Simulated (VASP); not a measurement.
# YSb (Fm-3m) in VASP: single point with r2SCAN

Aim: the single point of YSb with r2SCAN.

All numbers are computed with VASP 6.6.1; they aren't measurements. Logs are shortened: lines on timing, memory, paths and dates and some standing lists are left out, and cuts for length are marked.

### Step 1. The cell of the first run

Symmetry: Fm-3m, No. 225, cubic system. The conventional cell has a = 6.188 Å, b = 6.188 Å, c = 6.188 Å, α = 90.00°, β = 90.00°, γ = 90.00°. Sb (site symmetry m-3m) has 6 Y at 3.09 Å within 4.1 Å. Y (site symmetry m-3m) has 6 Sb at 3.09 Å within 4.1 Å.

### Step 2. Single point, r2SCAN

POSCAR reads:

```
YSb
1.0
    0.0000000000      3.0941250000      3.0941250000
    3.0941250000      0.0000000000      3.0941250000
    3.0941250000      3.0941250000      0.0000000000
Sb Y
1 1
Direct
    0.0000000000      0.0000000000      0.0000000000
    0.5000000000      0.5000000000      0.5000000000
```

INCAR.step1 reads:

```
SYSTEM = YSb
  PREC = Accurate
  ENCUT = 520
  ISMEAR = -1
  SIGMA = 0.1
  LREAL = .False.
  LASPH = .True.
  NELM = 60
  NBANDS = 15
  GGA = PE
  ALGO = Normal
  EDIFF = 1E-4
  LWAVE = .True.
  LCHARG = .False.
```

INCAR.step2 reads:

```
SYSTEM = YSb
  PREC = Accurate
  ENCUT = 520
  EDIFF = 1E-7
  ISMEAR = -1
  SIGMA = 0.1
  LREAL = .False.
  LASPH = .True.
  NELM = 60
  ALGO = Normal
  ISIF = 2
  LWAVE = .False.
  LCHARG = .True.
  METAGGA = R2SCAN
  LMIXTAU = .True.
  LELF = .True.
  LVHAR = .True.
  NBANDS = 15
  ISTART = 1
```

KPOINTS reads:

```
Automatic mesh
0
Gamma
  9 9 9
  0 0 0
```

Potentials or basis: VASP PAW PBE potentials, release 64 (Sb, Y_sv).

Started as:

```
> cat potpaw_PBE.64/Sb/POTCAR potpaw_PBE.64/Y_sv/POTCAR > POTCAR
> cp INCAR.step1 INCAR
> mpirun -np 1 vasp_std > vasp.out
> cp INCAR.step2 INCAR
> mpirun -np 1 vasp_std > vasp.out
```

OUTCAR:

```text
SYSTEM = YSb
   PREC = Accurate
   ENCUT = 520
   EDIFF = 1E-7
   ISMEAR = -1
   LREAL = .False.
   LASPH = .True.
   NELM = 60
   ISIF = 2
   METAGGA = R2SCAN
   ISTART = 1

 ion  position               nearest neighbor table
   1  0.000  0.000  0.000-   2 3.09   2 3.09   2 3.09   2 3.09   2 3.09   2 3.09
   2  0.500  0.500  0.500-   1 3.09   1 3.09   1 3.09   1 3.09   1 3.09   1 3.09

  LATTYP: Found a face centered cubic cell.
 ALAT       =     6.1882500000

  Lattice vectors:

 A1 = (   0.0000000000,   3.0941250000,   3.0941250000)
 A2 = (   3.0941250000,   0.0000000000,   3.0941250000)
 A3 = (   3.0941250000,   3.0941250000,   0.0000000000)

Analysis of symmetry for initial positions (statically):
=====================================================================
 Subroutine PRICEL returns:
 Original cell was already a primitive cell.

 Routine SETGRP: Setting up the symmetry group for a
 face centered cubic supercell.

 Subroutine GETGRP returns: Found 48 space group operations
 (whereof 48 operations were pure point group operations)
 out of a pool of 48 trial point group operations.

The static configuration has the point symmetry O_h .

Analysis of symmetry for dynamics (positions and initial velocities):
=====================================================================
 Subroutine PRICEL returns:
 Original cell was already a primitive cell.

 Routine SETGRP: Setting up the symmetry group for a
 face centered cubic supercell.

 Subroutine GETGRP returns: Found 48 space group operations
 (whereof 48 operations were pure point group operations)
 out of a pool of 48 trial point group operations.

The dynamic configuration has the point symmetry O_h .

 Subroutine INISYM returns: Found 48 space group operations
 (whereof 48 operations are pure point group operations),
 and found     1 'primitive' translations

----------------------------------------------------------------------------------------

                                     Primitive cell

  volume of cell :      59.2439

  direct lattice vectors                    reciprocal lattice vectors
     0.000000000  3.094125000  3.094125000    -0.161596574  0.161596574  0.161596574
     3.094125000  0.000000000  3.094125000     0.161596574 -0.161596574  0.161596574
     3.094125000  3.094125000  0.000000000     0.161596574  0.161596574 -0.161596574

  length of vectors
     4.375753539  4.375753539  4.375753539     0.279893477  0.279893477  0.279893477

  position of ions in fractional coordinates (direct lattice)
     0.000000000  0.000000000  0.000000000
     0.500000000  0.500000000  0.500000000

  ion indices of the primitive-cell ions
   primitive index   ion index
                 1           1
                 2           2

----------------------------------------------------------------------------------------

 KPOINTS: Automatic mesh

Automatic generation of k-mesh.
 Grid dimensions read from file:
 generate k-points for:    9    9    9

 Generating k-lattice:

  Cartesian coordinates                     Fractional coordinates (reciprocal lattice)
    -0.017955175  0.017955175  0.017955175     0.111111111  0.000000000  0.000000000
     0.017955175 -0.017955175  0.017955175     0.000000000  0.111111111  0.000000000
     0.017955175  0.017955175 -0.017955175     0.000000000  0.000000000  0.111111111

  Length of vectors
     0.031099275  0.031099275  0.031099275

  Shift w.r.t. Gamma in fractional coordinates (k-lattice)
     0.000000000  0.000000000  0.000000000

 Subroutine IBZKPT returns following result:
 ===========================================

 Found     35 irreducible k-points:

 Following reciprocal coordinates:
            Coordinates               Weight
  0.000000  0.000000  0.000000      1.000000
  0.111111  0.000000  0.000000      8.000000
  0.222222  0.000000  0.000000      8.000000
  0.333333  0.000000  0.000000      8.000000
  0.444444  0.000000  0.000000      8.000000
  0.111111  0.111111  0.000000      6.000000
[... 16 lines left out ...]
 -0.333333  0.333333  0.000000     12.000000
  0.444444  0.444444  0.000000      6.000000
 [... further k-points ...]
   k-points           NKPTS =     35   k-points in BZ     NKDIM =     35   number of bands    NBANDS=     15
   number of dos      NEDOS =    301   number of ions     NIONS =      2
   total plane-waves  NPLWV =  46656
   dimension x,y,z NGX =    36 NGY =   36 NGZ =   36
   dimension x,y,z NGXF=    72 NGYF=   72 NGZF=   72
   ions per type =               1   1
   NGX,Y,Z   is equivalent  to a cutoff of  13.68, 13.68, 13.68 a.u.
   NGXF,Y,Z  is equivalent  to a cutoff of  27.35, 27.35, 27.35 a.u.
 SYSTEM =  YSb
   PREC   = accura    normal or accurate (medium, high low for compatibility)
   ISTART =      1    job   : 0-new  1-cont  2-samecut
   ICHARG =      0    charge: 1-file 2-atom 10-const
   ISPIN  =      1    spin polarized calculation?
   LNONCOLLINEAR =      F non collinear calculations
   LSORBIT =      F    spin-orbit coupling
   LASPH  =      T    aspherical Exc in radial PAW
   ENCUT  =  520.0 eV  38.22 Ry    6.18 a.u.   8.14  8.14  8.14*2*pi/ulx,y,z
   NELM   =     60;   NELMIN=  2; NELMDL=  0     # of ELM steps
   EDIFF  = 0.1E-06   stopping-criterion for ELM
   LREAL  =      F    real-space projection
   EDIFFG = 0.1E-05   stopping-criterion for IOM
   NSW    =      0    number of steps for IOM
   IBRION =     -1    ionic relax: 0-MD 1-quasi-New 2-CG
   NFREE  =      0    steps in history (QN), initial steepest desc. (CG)
   ISIF   =      2    stress and relaxation
   ISYM   =      2    0-nonsym 1-usesym 2-fastsym
   POTIM  = 0.5000    time-step for ionic-motion
   TEBEG  =    0.0;   TEEND  =   0.0 temperature during run
   PSTRESS=    0.0 pullay stress
   NELECT =      16.0000    total number of electrons
   NUPDOWN=      -1.0000    fix difference up-down
   EMIN   =  10.00;   EMAX   =-10.00  energy-range for DOS
   EFERMI =   0.00;   METHOD = LEGACY
   ISMEAR =    -1;   SIGMA  =   0.10  broadening in eV -4-tet -1-fermi 0-gaus
   EFERMI_NEDOS =   21; number of points for ismear=-14 and -15
   IALGO  =     38    algorithm
   IMIX   =      4    mixing-type and parameters
     AMIX     =   0.40;   BMIX     =  1.00
     AMIX_MAG =   1.60;   BMIX_MAG =  1.00
  volume/ion in A,a.u.               =      29.62       199.90
  Fermi-wavevector in a.u.,A,eV,Ry     =   1.058198  1.999704 15.235575  1.119783
  Thomas-Fermi vector in A             =   2.193499
   LORBIT       =      0    0 simple, 1 ext, 2 COOP (PROOUT), +10 PAW based schemes
   METAGGA = R2SCAN    functional components
   LHFCALC =     F    Hartree Fock is set to
   AEXX    =    0.0000 exact exchange contribution
   IVDW    =     0    specifies the selected vdW correction
   LEPSILON=     F    determine dielectric tensor
   LRPA    =     F    only Hartree local field effects (RPA)
 non-spin polarized calculation
  energy-cutoff  :      520.00
  volume of cell :       59.24
 maximum number of plane-waves:      1639
 NGX is ok and might be reduce to    36
   NGX = 17   NGY = 17   NGZ = 17

 number of electron      15.9999999 magnetization

 Free energy of the ion-electron system (eV)
  ---------------------------------------------------
  ext. energy  EPLUGINS =         0.00000000
  ---------------------------------------------------
  free energy    TOTEN  =       -48.79395744 eV

  energy without entropy =      -48.78637614  energy(sigma->0) =      -48.79016679

 E-fermi :   5.1910     XC(G=0): -10.1521

 val. band max:        5.1792655491   @ k =   0.3333   0.3333   0.0000
 cond. band min:       5.4553685960   @ k =  -0.4444   0.4444   0.0000
 fundamental gap:      0.2761030469
 Fermi energy:         5.1910483542

 k-point     1 :       0.0000    0.0000    0.0000
  band No.  band energies     occupation
      1     -39.3347      2.00000
      2     -18.6309      2.00000
      3     -18.6309      2.00000
      4     -18.6309      2.00000
      5      -5.1547      2.00000
      6       5.7734      0.00590
      7       5.7734      0.00590
      8       5.7734      0.00590
      9       6.4517      0.00001
     10       6.4517      0.00001
     11       6.4517      0.00001
     12       6.9545      0.00000
     13       6.9545      0.00000
     14       9.8336      0.00000
     15      12.2795      0.00000

 k-point     2 :       0.1111    0.0000    0.0000
  band No.  band energies     occupation
      1     -39.3340      2.00000
      2     -18.6435      2.00000
      3     -18.6314      2.00000
      4     -18.6314      2.00000
      5      -5.0203      2.00000
      6       4.6449      1.99154
      7       5.0265      1.67649
      8       5.0265      1.67648
      9       6.6595      0.00000
     10       6.6596      0.00000
     11       6.9000      0.00000
     12       7.8488      0.00000
     13       7.8488      0.00000
     14      10.5772      0.00000
     15      12.6426      0.00000

 k-point     3 :       0.2222    0.0000    0.0000
  band No.  band energies     occupation
      1     -39.3325      2.00000
      2     -18.6750      2.00000
      3     -18.6326      2.00000
      4     -18.6326      2.00000
      5      -4.6451      2.00000
      6       3.0935      2.00000
      7       4.1629      1.99993
      8       4.1629      1.99993
      9       7.0801      0.00000
     10       7.0802      0.00000
     11       7.1897      0.00000
     12       9.3034      0.00000
     13       9.3035      0.00000
     14      11.5821      0.00000
     15      13.2264      0.00000

 k-point     4 :       0.3333    0.0000    0.0000
  band No.  band energies     occupation
      1     -39.3307      2.00000
      2     -18.7103      2.00000
      3     -18.6339      2.00000
      4     -18.6339      2.00000
      5      -4.1280      2.00000
      6       1.7427      2.00000
      7       3.5533      2.00000
      8       3.5533      2.00000
      9       7.5875      0.00000
     10       7.6880      0.00000
     11       7.6880      0.00000
     12      10.6408      0.00000
     13      10.7409      0.00000
     14      10.7409      0.00000
     15      13.1894      0.00000
[... 307 lines left out ...]
 k-point    22 :      -0.4444    0.3333    0.0000
  band No.  band energies     occupation
      1     -39.3275      2.00000
      2     -18.7059      2.00000
      3     -18.6782      2.00000
      4     -18.6551      2.00000
      5      -3.7849      2.00000
      6       2.0327      2.00000
      7       2.7079      2.00000
      8       3.7193      2.00000
      9       6.2485      0.00005
     10       8.6698      0.00000
     11       8.7757      0.00000
     12       9.0454      0.00000
     13       9.3967      0.00000
     14      10.9884      0.00000
     15      13.8605      0.00000

 k-point    23 :      -0.3333    0.3333    0.0000
  band No.  band energies     occupation
      1     -39.3278      2.00000
      2     -18.6978      2.00000
      3     -18.6905      2.00000
      4     -18.6470      2.00000
      5      -3.6929      2.00000
      6       1.8303      2.00000
      7       2.4673      2.00000
      8       3.4351      2.00000
      9       7.0883      0.00000
     10       8.3042      0.00000
     11       8.8189      0.00000
     12       8.9870      0.00000
     13      10.1342      0.00000
     14      11.3948      0.00000
     15      13.5832      0.00000

 k-point    24 :       0.4444    0.4444    0.0000
  band No.  band energies     occupation
      1     -39.3274      2.00000
      2     -18.7120      2.00000
      3     -18.6641      2.00000
      4     -18.6641      2.00000
      5      -3.9549      2.00000
      6       1.9864      2.00000
      7       4.2370      1.99986
      8       4.2370      1.99986
      9       4.9123      1.88401
     10       7.7781      0.00000
     11       8.6412      0.00000
     12       9.0669      0.00000
     13       9.0669      0.00000
     14      10.2797      0.00000
     15      15.3019      0.00000

 [... further k-points ...]

------------------------ aborting loop because EDIFF is reached ----------------------------------------

  FORCE on cell =-STRESS in cart. coord.  units (eV):
  Direction    XX          YY          ZZ          XY          YZ          ZX
  --------------------------------------------------------------------------------------
  -------------------------------------------------------------------------------------
  Total        0.2677537      0.2677537      0.2677537     -0.0000000     -0.0000000      0.0000000
  in kB        7.2410669      7.2410669      7.2410669     -0.0000000     -0.0000000      0.0000000
  external PRESSURE =       7.2410669 kB  Pullay stress =       0.0000000 kB

 VOLUME and BASIS-vectors are now :
 -----------------------------------------------------------------------------
  energy-cutoff  :      520.00
  volume of cell :       59.24
      direct lattice vectors                 reciprocal lattice vectors
     0.000000000  3.094125000  3.094125000    -0.161596574  0.161596574  0.161596574
     3.094125000  0.000000000  3.094125000     0.161596574 -0.161596574  0.161596574
     3.094125000  3.094125000  0.000000000     0.161596574  0.161596574 -0.161596574

 POSITION                                       TOTAL-FORCE (eV/Angst)
 -----------------------------------------------------------------------------------
      0.00000      0.00000      0.00000        -0.000000     -0.000000     -0.000000
      3.09413      3.09413      3.09413         0.000000      0.000000      0.000000
 -----------------------------------------------------------------------------------
    total drift:                                0.000000      0.000000      0.000000

  FREE ENERGIE OF THE ION-ELECTRON SYSTEM (eV)
  ---------------------------------------------------
  free  energy   TOTEN  =       -48.7939574373 eV

  energy  without entropy=      -48.7863761433  energy(sigma->0) =      -48.79016679
```

Run time: 3.5 min. Hardware: 1 thread of AMD EPYC 7R43 (Zen 3), shared host; peak memory 0.21 GiB.

What came out:

| Item | Value |
| --- | --- |
| Free energy | -48.7940 eV |
| Pressure | 0.7 GPa |
| Band gap on the k mesh | zero (band 8 reaches 5.77 eV, above the bottom of band 9 at 4.91 eV) |

Caveat: the PAW data sets were made with another functional, which shifts forces and pressure a little; spin-orbit coupling is left out, which moves the levels of the heavy elements.
